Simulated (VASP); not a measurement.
# Settings for HfB₂: molecular dynamics at constant energy

HfB₂, P6/mmm (no. 191), 12 atoms in the cell. PBE, molecular dynamics; PAW potentials Hf, B (PBE set). VASP 6.6.1.

Wanted: spread of the conserved energy within 1 meV/atom; rise of the mean potential energy above the start within 2 meV/atom; mean pressure within 0.5 GPa.

Ensemble: NVE; Temperature set (K): 1000.

POSCAR:
```
HfB2
1.0
    6.2800000000      0.0000000000      0.0000000000
   -3.1400000000      5.4386395358      0.0000000000
    0.0000000000      0.0000000000      3.4800000000
Hf B
4 8
Direct
    0.0000000000      0.0000000000      0.0000000000
    0.0000000000      0.5000000000      0.0000000000
    0.5000000000      0.0000000000      0.0000000000
    0.5000000000      0.5000000000      0.0000000000
    0.3333333333      0.1666666666      0.5000000000
    0.3333333333      0.6666666666      0.5000000000
    0.8333333333      0.1666666666      0.5000000000
    0.8333333333      0.6666666666      0.5000000000
    0.1666666666      0.3333333334      0.5000000000
    0.1666666666      0.8333333333      0.5000000000
    0.6666666666      0.3333333334      0.5000000000
    0.6666666666      0.8333333333      0.5000000000
```

The series start from Time step (fs): 1; Electronic threshold (eV): 1e-5; Cutoff (eV): 320; k mesh: 3 × 3 × 4; Precision and projection: Accurate, reciprocal space; Electronic algorithm: Normal; Extrapolation between steps: IWAVPR 12, NELMIN 4. Each series keeps the choices made before it, and each single choice may use up half of a tolerance.

## Time step (fs)

| Time step (fs) | Spread of the conserved energy (meV/atom) | Rise of the mean potential energy above the start (meV/atom) | Mean pressure (GPa) | Time (s) |
|---|---|---|---|---|
| 3 | 2.9 | 55.3 | 3.07 | 62 |
| 2 | 1.3 | 55.1 | 3.04 | 80 |
| 1.5 | 0.7 | 55.1 | 3.03 | 104 |
| 1 | 0.3 | 55.2 | 3.02 | 154 |
| 0.5 (reference) | 0.1 | 55.4 | 3.02 | 282 |

## Electronic threshold (eV)

| Electronic threshold (eV) | Spread of the conserved energy (meV/atom) | Rise of the mean potential energy above the start (meV/atom) | Mean pressure (GPa) | Time (s) |
|---|---|---|---|---|
| 0.001 | 0.3 | 55.3 | 3.02 | 142 |
| 0.0001 | 0.3 | 55.3 | 3.02 | 140 |
| 1e-5 | 0.3 | 55.2 | 3.02 | 154 |
| 1e-6 | 0.3 | 55.3 | 3.02 | 186 |
| 1e-7 (reference) | 0.3 | 55.3 | 3.02 | 163 |

## Cutoff (eV)

| Cutoff (eV) | Spread of the conserved energy (meV/atom) | Rise of the mean potential energy above the start (meV/atom) | Mean pressure (GPa) | Time (s) |
|---|---|---|---|---|
| 240 | 0.3 | 55.2 | -0.97 | 68 |
| 290 | 0.3 | 55.3 | 2.07 | 89 |
| 320 | 0.3 | 55.3 | 3.02 | 142 |
| 370 | 0.3 | 55.2 | 3.73 | 124 |
| 420 | 0.3 | 55.2 | 3.91 | 152 |
| 470 (reference) | 0.3 | 55.2 | 3.89 | 245 |

## k mesh

| k mesh | Spread of the conserved energy (meV/atom) | Rise of the mean potential energy above the start (meV/atom) | Mean pressure (GPa) | Time (s) |
|---|---|---|---|---|
| 1 × 1 × 1 | 0.3 | 57.5 | -11.86 | 42 |
| 3 × 3 × 4 | 0.3 | 55.2 | 3.73 | 124 |
| 4 × 4 × 5 | 0.3 | 56.1 | 3.59 | 250 |
| 5 × 5 × 6 (reference) | 0.3 | 56.0 | 3.49 | 318 |

## Precision and projection

| Precision and projection | Spread of the conserved energy (meV/atom) | Rise of the mean potential energy above the start (meV/atom) | Mean pressure (GPa) | Time (s) |
|---|---|---|---|---|
| Accurate, reciprocal space | 0.3 | 55.2 | 3.73 | 124 |
| Accurate, Auto | 0.3 | 55.2 | 3.73 | 202 |
| Normal, Auto | 0.3 | 55.4 | 3.71 | 88 |
| Single, Auto | 0.3 | 55.3 | 3.72 | 162 |
| Low, On | 1.2 | 54.9 | -60.42 | 79 |

## Electronic algorithm

| Electronic algorithm | Spread of the conserved energy (meV/atom) | Rise of the mean potential energy above the start (meV/atom) | Mean pressure (GPa) | Time (s) |
|---|---|---|---|---|
| Normal | 0.3 | 55.2 | 3.73 | 124 |
| Fast | 0.3 | 55.2 | 3.73 | 147 |
| VeryFast | 0.3 | 55.2 | 3.73 | 141 |
| All | 0.3 | 55.2 | 3.73 | 202 |

## Extrapolation between steps

| Extrapolation between steps | Spread of the conserved energy (meV/atom) | Rise of the mean potential energy above the start (meV/atom) | Mean pressure (GPa) | Time (s) |
|---|---|---|---|---|
| IWAVPR 12, NELMIN 4 | 0.3 | 55.2 | 3.73 | 124 |
| NELMIN 2 | 0.3 | 55.2 | 3.73 | 121 |
| MAXMIX 40 | 0.3 | 55.2 | 3.73 | 153 |
| IWAVPR 11 | 0.4 | 55.3 | 3.73 | 168 |
| IWAVPR 0 | 2.1 | 55.8 | 3.76 | 164 |
| IWAVPR 13 | 0.7 | 55.4 | 3.74 | 165 |

## Question

The rows run from the loosest to the tightest. For each series: choose the loosest value from which every tighter one stays within half of the tolerance; for a choice without an order, such as the algorithm, keep the first row unless others stay within half of the tolerance and are at least 30 % faster, and then take the fastest.

## Answer

- Time step (fs): 1
- Electronic threshold (eV): 0.001
- Cutoff (eV): 370
- k mesh: 3 × 3 × 4
- Precision and projection: Accurate, reciprocal space
- Electronic algorithm: Normal
- Extrapolation between steps: IWAVPR 12, NELMIN 4

## All choices together

| Input | Spread of the conserved energy (meV/atom) | Rise of the mean potential energy above the start (meV/atom) | Mean pressure (GPa) | Time (s) |
|---|---|---|---|---|
| defaults with a 3 fs step (naive) | 3.1 | 55.8 | -12.46 | 8.6 |
| chosen settings | 0.3 | 55.2 | 3.73 | 124 |
| reference settings throughout | 0.1 | 56.2 | 3.64 | 1266 |

The tolerance is met.

## The input

INCAR:
```
SYSTEM = HfB2
ALGO = Normal ; ANDERSEN_PROB = 0.0
EDIFF = 0.001 ; ENCUT = 370
GGA = PE ; IBRION = 0
ISIF = 2 ; ISMEAR = -1
ISYM = 0 ; KPAR = 4
LASPH = .TRUE. ; LCHARG = .FALSE.
LREAL = .FALSE. ; LWAVE = .FALSE.
MDALGO = 1 ; NELM = 60
NELMIN = 4 ; NSW = 40
POTIM = 1.0 ; PREC = Accurate
RANDOM_SEED = 98971 0 0 ; SIGMA = 0.05
TEBEG = 1000
```

KPOINTS:
```
Automatic mesh
0
Gamma
  3 3 4
  0 0 0
```

Commands:
```
cat potpaw_PBE.64/Hf/POTCAR potpaw_PBE.64/B/POTCAR > POTCAR
mpirun -np 4 vasp_std > vasp.out
```

Limits: 40 fs of 12 atoms are too short for converged averages; the cell is only 3.5 Å across, so each atom moves in step with near copies of itself.

The chosen input took VASP 6.6.1 124 s on 4 cores (Intel Xeon Platinum 8488C (Sapphire Rapids)), a shared host.

## An input that fails: no time step given

VASP's message: Fatal error! IBRION=0, but no entry for POTIM on file INCAR. MUST be specified!.

Changed tags against the starting input:
```
- POTIM = 1.0
```
